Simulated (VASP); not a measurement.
# LuSe (Fm-3m) in VASP: a series of runs

Runs on LuSe. Level: PBEsol. Tasks: electric field gradients.

Everything below comes from runs of VASP 6.6.1. Logs are shortened: lines on timing, memory, paths and dates and some standing lists are left out, and cuts for length are marked.

### Step 1. The cell of the first run

It takes space group Fm-3m (No. 225, cubic). Conventional cell: a = 5.462 Å, b = 5.462 Å, c = 5.462 Å, α = 90.00°, β = 90.00°, γ = 90.00°. Within 3.6 Å of Lu (site symmetry m-3m) lie 6 Se at 2.73 Å. Within 3.6 Å of Se (site symmetry m-3m) lie 6 Lu at 2.73 Å.

### Step 2. Electric field gradients, PBEsol (20.37 Å³/atom)

File INCAR:

```
SYSTEM = LuSe
  ALGO = Normal
  EDIFF = 1E-8
  ENCUT = 520
  GGA = PS
  GGA_COMPAT = .FALSE.
  ISIF = 2
  ISMEAR = -1
  LASPH = .TRUE.
  LCHARG = .FALSE.
  LEFG = .TRUE.
  LREAL = .FALSE.
  LWAVE = .FALSE.
  NBANDS = 22
  NELM = 120
  PREC = Accurate
  SIGMA = 0.02
```

File KPOINTS:

```
k-points
0
G
  9 9 9
  0 0 0
```

File POSCAR:

```
LuSe
1.0
    0.0000000000      2.7310860711      2.7310860711
    2.7310860711      0.0000000000      2.7310860711
    2.7310860711      2.7310860711      0.0000000000
Lu Se
1 1
Direct
    0.0000000000      0.0000000000      0.0000000000
    0.5000000000      0.5000000000      0.5000000000
```

Potentials or basis: VASP PAW PBE potentials, release 64 (Lu, Se).

The run is started by

```bash
cat potpaw_PBE.64/Lu/POTCAR potpaw_PBE.64/Se/POTCAR > POTCAR
mpirun -np 1 vasp_std > vasp.out
```

OUTCAR:

```text
SYSTEM = LuSe
   EDIFF = 1E-8
   ENCUT = 520
   GGA = PS
   ISIF = 2
   ISMEAR = -1
   LASPH = .TRUE.
   LREAL = .FALSE.
   NELM = 120
   PREC = Accurate

 ion  position               nearest neighbor table
   1  0.000  0.000  0.000-   2 2.73   2 2.73   2 2.73   2 2.73   2 2.73   2 2.73
   2  0.500  0.500  0.500-   1 2.73   1 2.73   1 2.73   1 2.73   1 2.73   1 2.73

  LATTYP: Found a face centered cubic cell.
 ALAT       =     5.4621721422

  Lattice vectors:

 A1 = (   0.0000000000,   2.7310860711,   2.7310860711)
 A2 = (   2.7310860711,   0.0000000000,   2.7310860711)
 A3 = (   2.7310860711,   2.7310860711,   0.0000000000)

Analysis of symmetry for initial positions (statically):
=====================================================================
 Subroutine PRICEL returns:
 Original cell was already a primitive cell.

 Routine SETGRP: Setting up the symmetry group for a
 face centered cubic supercell.

 Subroutine GETGRP returns: Found 48 space group operations
 (whereof 48 operations were pure point group operations)
 out of a pool of 48 trial point group operations.

The static configuration has the point symmetry O_h .

Analysis of symmetry for dynamics (positions and initial velocities):
=====================================================================
 Subroutine PRICEL returns:
 Original cell was already a primitive cell.

 Routine SETGRP: Setting up the symmetry group for a
 face centered cubic supercell.

 Subroutine GETGRP returns: Found 48 space group operations
 (whereof 48 operations were pure point group operations)
 out of a pool of 48 trial point group operations.

The dynamic configuration has the point symmetry O_h .

 Subroutine INISYM returns: Found 48 space group operations
 (whereof 48 operations are pure point group operations),
 and found     1 'primitive' translations

----------------------------------------------------------------------------------------

                                     Primitive cell

  volume of cell :      40.7414

  direct lattice vectors                    reciprocal lattice vectors
     0.000000000  2.731086071  2.731086071    -0.183077350  0.183077350  0.183077350
     2.731086071  0.000000000  2.731086071     0.183077350 -0.183077350  0.183077350
     2.731086071  2.731086071  0.000000000     0.183077350  0.183077350 -0.183077350

  length of vectors
     3.862338962  3.862338962  3.862338962     0.317099272  0.317099272  0.317099272

  position of ions in fractional coordinates (direct lattice)
     0.000000000  0.000000000  0.000000000
     0.500000000  0.500000000  0.500000000

  ion indices of the primitive-cell ions
   primitive index   ion index
                 1           1
                 2           2

----------------------------------------------------------------------------------------

 KPOINTS: k-points

Automatic generation of k-mesh.
 Grid dimensions read from file:
 generate k-points for:    9    9    9

 Generating k-lattice:

  Cartesian coordinates                     Fractional coordinates (reciprocal lattice)
    -0.020341928  0.020341928  0.020341928     0.111111111  0.000000000  0.000000000
     0.020341928 -0.020341928  0.020341928     0.000000000  0.111111111  0.000000000
     0.020341928  0.020341928 -0.020341928     0.000000000  0.000000000  0.111111111

  Length of vectors
     0.035233252  0.035233252  0.035233252

  Shift w.r.t. Gamma in fractional coordinates (k-lattice)
     0.000000000  0.000000000  0.000000000

 Subroutine IBZKPT returns following result:
 ===========================================

 Found     35 irreducible k-points:

 Following reciprocal coordinates:
            Coordinates               Weight
  0.000000  0.000000  0.000000      1.000000
  0.111111  0.000000  0.000000      8.000000
  0.222222  0.000000  0.000000      8.000000
  0.333333  0.000000  0.000000      8.000000
  0.444444  0.000000  0.000000      8.000000
  0.111111  0.111111  0.000000      6.000000
[... 16 lines left out ...]
 -0.333333  0.333333  0.000000     12.000000
  0.444444  0.444444  0.000000      6.000000
 [... further k-points ...]
   k-points           NKPTS =     35   k-points in BZ     NKDIM =     35   number of bands    NBANDS=     22
   number of dos      NEDOS =    301   number of ions     NIONS =      2
   total plane-waves  NPLWV =  27000
   dimension x,y,z NGX =    30 NGY =   30 NGZ =   30
   dimension x,y,z NGXF=    60 NGYF=   60 NGZF=   60
   ions per type =               1   1
   NGX,Y,Z   is equivalent  to a cutoff of  12.91, 12.91, 12.91 a.u.
   NGXF,Y,Z  is equivalent  to a cutoff of  25.83, 25.83, 25.83 a.u.
 SYSTEM =  LuSe
   PREC   = accura    normal or accurate (medium, high low for compatibility)
   ISTART =      0    job   : 0-new  1-cont  2-samecut
   ICHARG =      2    charge: 1-file 2-atom 10-const
   ISPIN  =      1    spin polarized calculation?
   LNONCOLLINEAR =      F non collinear calculations
   LSORBIT =      F    spin-orbit coupling
   LASPH  =      T    aspherical Exc in radial PAW
   ENCUT  =  520.0 eV  38.22 Ry    6.18 a.u.   7.18  7.18  7.18*2*pi/ulx,y,z
   NELM   =    120;   NELMIN=  2; NELMDL= -5     # of ELM steps
   EDIFF  = 0.1E-07   stopping-criterion for ELM
   LREAL  =      F    real-space projection
   EDIFFG = 0.1E-06   stopping-criterion for IOM
   NSW    =      0    number of steps for IOM
   IBRION =     -1    ionic relax: 0-MD 1-quasi-New 2-CG
   NFREE  =      0    steps in history (QN), initial steepest desc. (CG)
   ISIF   =      2    stress and relaxation
   ISYM   =      2    0-nonsym 1-usesym 2-fastsym
   POTIM  = 0.5000    time-step for ionic-motion
   TEBEG  =    0.0;   TEEND  =   0.0 temperature during run
   PSTRESS=    0.0 pullay stress
   NELECT =      31.0000    total number of electrons
   NUPDOWN=      -1.0000    fix difference up-down
   EMIN   =  10.00;   EMAX   =-10.00  energy-range for DOS
   EFERMI =   0.00;   METHOD = LEGACY
   ISMEAR =    -1;   SIGMA  =   0.02  broadening in eV -4-tet -1-fermi 0-gaus
   EFERMI_NEDOS =   21; number of points for ismear=-14 and -15
   IALGO  =     38    algorithm
   IMIX   =      4    mixing-type and parameters
     AMIX     =   0.40;   BMIX     =  1.00
     AMIX_MAG =   1.60;   BMIX_MAG =  1.00
  volume/ion in A,a.u.               =      20.37       137.47
  Fermi-wavevector in a.u.,A,eV,Ry     =   1.494571  2.824330 30.391929  2.233744
  Thomas-Fermi vector in A             =   2.606827
   LORBIT       =      0    0 simple, 1 ext, 2 COOP (PROOUT), +10 PAW based schemes
   GGA     = PS    functional components
   LHFCALC =     F    Hartree Fock is set to
   AEXX    =    0.0000 exact exchange contribution
   IVDW    =     0    specifies the selected vdW correction
   LEPSILON=     F    determine dielectric tensor
   LRPA    =     F    only Hartree local field effects (RPA)
 non-spin polarized calculation
  energy-cutoff  :      520.00
  volume of cell :       40.74
 maximum number of plane-waves:      1113
 NGX is ok and might be reduce to    30
   NGX = 15   NGY = 15   NGZ = 15

 number of electron      31.0000009 magnetization

 Free energy of the ion-electron system (eV)
  ---------------------------------------------------
  ext. energy  EPLUGINS =         0.00000000
  ---------------------------------------------------
  free energy    TOTEN  =       -12.00034245 eV

  energy without entropy =      -11.99818423  energy(sigma->0) =      -11.99926334

 E-fermi :   6.1723     XC(G=0): -11.5651

 val. band max:        6.1366840570   @ k =   0.1111   0.0000   0.0000
 cond. band min:       6.1877037071   @ k =   0.4444   0.2222   0.1111
 fundamental gap:      0.0510196500
 Fermi energy:         6.1723021966

 k-point     1 :       0.0000    0.0000    0.0000
  band No.  band energies     occupation
      1     -50.9935      2.00000
      2     -21.6755      2.00000
      3     -21.6755      2.00000
      4     -21.6755      2.00000
      5      -9.9601      2.00000
      6       0.0428      2.00000
[... 14 lines left out ...]
     21       6.9172      0.00000
     22      12.7580      0.00000

 k-point     2 :       0.1111    0.0000    0.0000
  band No.  band energies     occupation
      1     -50.9926      2.00000
      2     -21.7068      2.00000
      3     -21.6777      2.00000
      4     -21.6777      2.00000
      5      -9.8100      2.00000
      6       0.0044      2.00000
[... 542 lines left out ...]
 k-point    24 :       0.4444    0.4444    0.0000
  band No.  band energies     occupation
      1     -50.9841      2.00000
      2     -21.8674      2.00000
      3     -21.7520      2.00000
      4     -21.7520      2.00000
      5      -8.9602      2.00000
      6      -0.1198      2.00000
[... 14 lines left out ...]
     21      10.7826      0.00000
     22      14.9769      0.00000

 [... further k-points ...]

------------------------ aborting loop because EDIFF is reached ----------------------------------------

  FORCE on cell =-STRESS in cart. coord.  units (eV):
  Direction    XX          YY          ZZ          XY          YZ          ZX
  --------------------------------------------------------------------------------------
  -------------------------------------------------------------------------------------
  Total        1.4089684      1.4089684      1.4089684      0.0000000      0.0000000      0.0000000
  in kB       55.4084082     55.4084082     55.4084082      0.0000000      0.0000000      0.0000000
  external PRESSURE =      55.4084082 kB  Pullay stress =       0.0000000 kB

 VOLUME and BASIS-vectors are now :
 -----------------------------------------------------------------------------
  energy-cutoff  :      520.00
  volume of cell :       40.74
      direct lattice vectors                 reciprocal lattice vectors
     0.000000000  2.731086071  2.731086071    -0.183077350  0.183077350  0.183077350
     2.731086071  0.000000000  2.731086071     0.183077350 -0.183077350  0.183077350
     2.731086071  2.731086071  0.000000000     0.183077350  0.183077350 -0.183077350

 POSITION                                       TOTAL-FORCE (eV/Angst)
 -----------------------------------------------------------------------------------
      0.00000      0.00000      0.00000         0.000000     -0.000000      0.000000
      2.73109      2.73109      2.73109        -0.000000      0.000000     -0.000000
 -----------------------------------------------------------------------------------
    total drift:                               -0.000000      0.000000      0.000000

  FREE ENERGIE OF THE ION-ELECTRON SYSTEM (eV)
  ---------------------------------------------------
  free  energy   TOTEN  =       -12.0003424538 eV

  energy  without entropy=      -11.9981842304  energy(sigma->0) =      -11.99926334

 Electric field gradients (V/A^2)
---------------------------------------------------------------------
 ion       V_xx      V_yy      V_zz      V_xy      V_xz      V_yz
---------------------------------------------------------------------
   1      -0.000     0.000    -0.000    -0.000    -0.000    -0.000
   2      -0.000    -0.000     0.000    -0.000    -0.000    -0.000
---------------------------------------------------------------------

 Electric field gradients after diagonalization (V/A^2)
 (convention: |V_zz| > |V_xx| > |V_yy|)
----------------------------------------------------------------------
 ion       V_xx      V_yy      V_zz     asymmetry (V_yy - V_xx)/ V_zz
----------------------------------------------------------------------
   1       0.000     0.000    -0.001       0.000
   2       0.000     0.000    -0.001       0.000
----------------------------------------------------------------------

           NMR quadrupolar parameters

 Cq : quadrupolar parameter    Cq=e*Q*V_zz/h
 eta: asymmetry parameters     (V_yy - V_xx)/ V_zz
 Q  : nuclear electric quadrupole moment in mb (millibarn)
----------------------------------------------------------------------
 ion       Cq(MHz)       eta       Q (mb)
----------------------------------------------------------------------
   1      -0.000       0.000       1.000
   2      -0.000       0.000       1.000
----------------------------------------------------------------------
```

It took 31 s on 1 thread of Intel Xeon 8481C, shared host; peak memory 0.2 GiB.

Results:

| Item | Value |
| --- | --- |
| Free energy | -12.0003 eV |
| Pressure | 5.5 GPa |
| Band gap on the k mesh | zero (an odd number of electrons rules out a gap without spin polarisation) |
| Largest electric field gradient by atom | under 0.05 V/Å² on every atom |

Levels at points of the mesh, in eV from the Fermi level:
```csv
k point,band 12,band 13,band 14,band 15,band 16,band 17,band 18,band 19,band 20,band 21
"(0.00, 0.00, 0.00)",-5.91,-2.83,-2.83,-2.83,-0.32,-0.32,-0.32,0.68,0.68,0.74
```

Caveat: the cell stands under pressure; the PAW data sets were made with another functional, which shifts forces and pressure a little; spin-orbit coupling is left out, which moves the levels of the heavy elements; an odd number of electrons without spin polarisation forces a metal; a magnetic or distorted state may lie lower.

### Step 3. Electric field gradients, PBEsol (22.97 Å³/atom)

This run uses another cell than the first one, of 22.97 Å³/atom.

File INCAR:

```
SYSTEM = LuSe
PREC     = Accurate       ! precision mode
ENCUT    = 520            ! plane-wave cutoff, eV
EDIFF    = 1E-8           ! SCF threshold, eV
ISMEAR   = -1             ! smearing method
SIGMA    = 0.02           ! smearing width, eV
LREAL    = .FALSE.        ! projectors in reciprocal space
LASPH    = .TRUE.         ! aspherical terms in the spheres
NELM     = 60             ! most SCF steps
ALGO     = Normal         ! electronic algorithm
ISIF     = 2              ! what is computed and relaxed
LWAVE    = .FALSE.        ! write WAVECAR
LCHARG   = .FALSE.        ! write CHGCAR
GGA      = PS             ! functional
LEFG     = .TRUE.       
NBANDS   = 22             ! bands
```

File KPOINTS:

```
Automatic mesh
0
G
  9 9 9
  0 0 0
```

File POSCAR:

```
LuSe
1.0
    0.0000000000      2.8426805489      2.8426805489
    2.8426805489      0.0000000000      2.8426805489
    2.8426805489      2.8426805489      0.0000000000
Lu Se
1 1
Direct
    0.0000000000      0.0000000000      0.0000000000
    0.5000000000      0.5000000000      0.5000000000
```

Potentials or basis: VASP PAW PBE potentials, release 64 (Lu, Se).

The run is started by

```bash
cat potpaw_PBE.64/Lu/POTCAR potpaw_PBE.64/Se/POTCAR > POTCAR
mpirun -np 1 vasp_std > vasp.out
```

OUTCAR:

```text
SYSTEM = LuSe
   PREC = Accurate
   ENCUT = 520
   EDIFF = 1E-8
   ISMEAR = -1
   LREAL = .FALSE.
   LASPH = .TRUE.
   NELM = 60
   ISIF = 2
   GGA = PS

 ion  position               nearest neighbor table
   1  0.000  0.000  0.000-   2 2.84   2 2.84   2 2.84   2 2.84   2 2.84   2 2.84
   2  0.500  0.500  0.500-   1 2.84   1 2.84   1 2.84   1 2.84   1 2.84   1 2.84

  LATTYP: Found a face centered cubic cell.
 ALAT       =     5.6853610978

  Lattice vectors:

 A1 = (   0.0000000000,   2.8426805489,   2.8426805489)
[... 813 lines left out ...]
  ---------------------------------------------------
  free  energy   TOTEN  =       -11.9873191008 eV

  energy  without entropy=      -11.9850341069  energy(sigma->0) =      -11.98617660

 Electric field gradients (V/A^2)
---------------------------------------------------------------------
 ion       V_xx      V_yy      V_zz      V_xy      V_xz      V_yz
---------------------------------------------------------------------
   1      -0.000     0.000     0.000    -0.002    -0.002    -0.002
   2      -0.000     0.000    -0.000     0.000     0.000     0.000
---------------------------------------------------------------------

 Electric field gradients after diagonalization (V/A^2)
 (convention: |V_zz| > |V_xx| > |V_yy|)
----------------------------------------------------------------------
 ion       V_xx      V_yy      V_zz     asymmetry (V_yy - V_xx)/ V_zz
----------------------------------------------------------------------
   1       0.002     0.002    -0.004       0.000
   2      -0.000    -0.000     0.000       0.000
----------------------------------------------------------------------

           NMR quadrupolar parameters

 Cq : quadrupolar parameter    Cq=e*Q*V_zz/h
 eta: asymmetry parameters     (V_yy - V_xx)/ V_zz
 Q  : nuclear electric quadrupole moment in mb (millibarn)
----------------------------------------------------------------------
 ion       Cq(MHz)       eta       Q (mb)
----------------------------------------------------------------------
   1      -0.000       0.000       1.000
   2       0.000       0.000       1.000
----------------------------------------------------------------------
```

stdout:

```text
POSCAR found type information on POSCAR LuSe
 POSCAR found :  2 types and       2 ions
 scaLAPACK will be used
 -----------------------------------------------------------------------------
|                                                                             |
|                                                                             |
|     You enforced a specific xc type in the INCAR file but a different       |
|     I HOPE YOU KNOW WHAT YOU ARE DOING!                                     |
|                                                                             |
 -----------------------------------------------------------------------------

 LDA part: xc-table for (Slater+PW92), standard interpolation
 POSCAR, INCAR and KPOINTS ok, starting setup
 FFT: planning ... GRIDC
 FFT: planning ... GRID_SOFT
 FFT: planning ... GRID
 WAVECAR not read
 entering main loop
ion   1

ion   2
```

Wall time 37 s (1 thread of AMD EPYC 7R43 (Zen 3), shared host); peak memory 0.17 GiB.

What came out:

* Free energy: -11.9873 eV
* Pressure: -5.3 GPa
* Band gap on the k mesh: zero (an odd number of electrons rules out a gap without spin polarisation)
* Largest electric field gradient by atom: under 0.05 V/Å² on every atom

Caveat: the cell stands under tension; the PAW data sets were made with another functional, which shifts forces and pressure a little; spin-orbit coupling is left out, which moves the levels of the heavy elements; an odd number of electrons without spin polarisation forces a metal; a magnetic or distorted state may lie lower.

The gap in the log of VASP goes by the Fermi energy; the results here count the filled bands.